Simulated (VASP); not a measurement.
The cell holds one Ir (fcc) (110) slab, with vacuum along c, ions free to move until forces fall under 0.03 eV/Å, no reconstruction beyond this cell, dipole correction on.

Data:

```yaml
crystal:
  lattice:
    - [2.73780, 0.00000, 0.00000]
    - [0.00000, 3.87183, 0.00000]
    - [0.00000, 0.00000, 31.55112]
  atoms:
    - { symbol: Ir, position: [0.00000, 0.00000, 0.26516] }
    - { symbol: Ir, position: [0.50000, 0.50000, 0.30225] }
    - { symbol: Ir, position: [0.00000, 0.00000, 0.34873] }
    - { symbol: Ir, position: [0.50000, 0.50000, 0.39139] }
    - { symbol: Ir, position: [0.00000, 0.00000, 0.43442] }
    - { symbol: Ir, position: [0.50000, 0.50000, 0.47800] }
    - { symbol: Ir, position: [0.00000, 0.00000, 0.52200] }
    - { symbol: Ir, position: [0.50000, 0.50000, 0.56558] }
    - { symbol: Ir, position: [0.00000, 0.00000, 0.60861] }
    - { symbol: Ir, position: [0.50000, 0.50000, 0.65127] }
    - { symbol: Ir, position: [0.00000, 0.00000, 0.69775] }
    - { symbol: Ir, position: [0.50000, 0.50000, 0.73484] }
```

The numbers are results of PBE GGA, VASP's PBE PAW potentials (set 64) (plane waves; VASP), not measurements. Run with 400 eV cut-off, 10×7×1 Γ-centred mesh, first-order Methfessel-Paxton smearing of 0.10 eV, potentials Ir.

Slab and bulk use different k-meshes, so the surface energy is good to a few per cent at best. Unless said otherwise, spin-orbit coupling is left out, though it shifts the bands of the heavy elements here.

### Question
Predict its surface energy, work function, band gap (on the k-mesh).

### Answer

```
Item                                                        Result
------------------------  ----------------------------------------
surface energy                                           2.89 J/m²
work function                                              4.98 eV
band gap (on the k-mesh)  none (metal, semimetal or under 0.01 eV)
```

Measured: work function 5.42 eV (computed value off by -0.44 eV), as given by Richard Tran et al., Surface Science (2019), arXiv:1902.07811.

The cell is a thin slab with vacuum, built from Ir (fcc): (110) face.
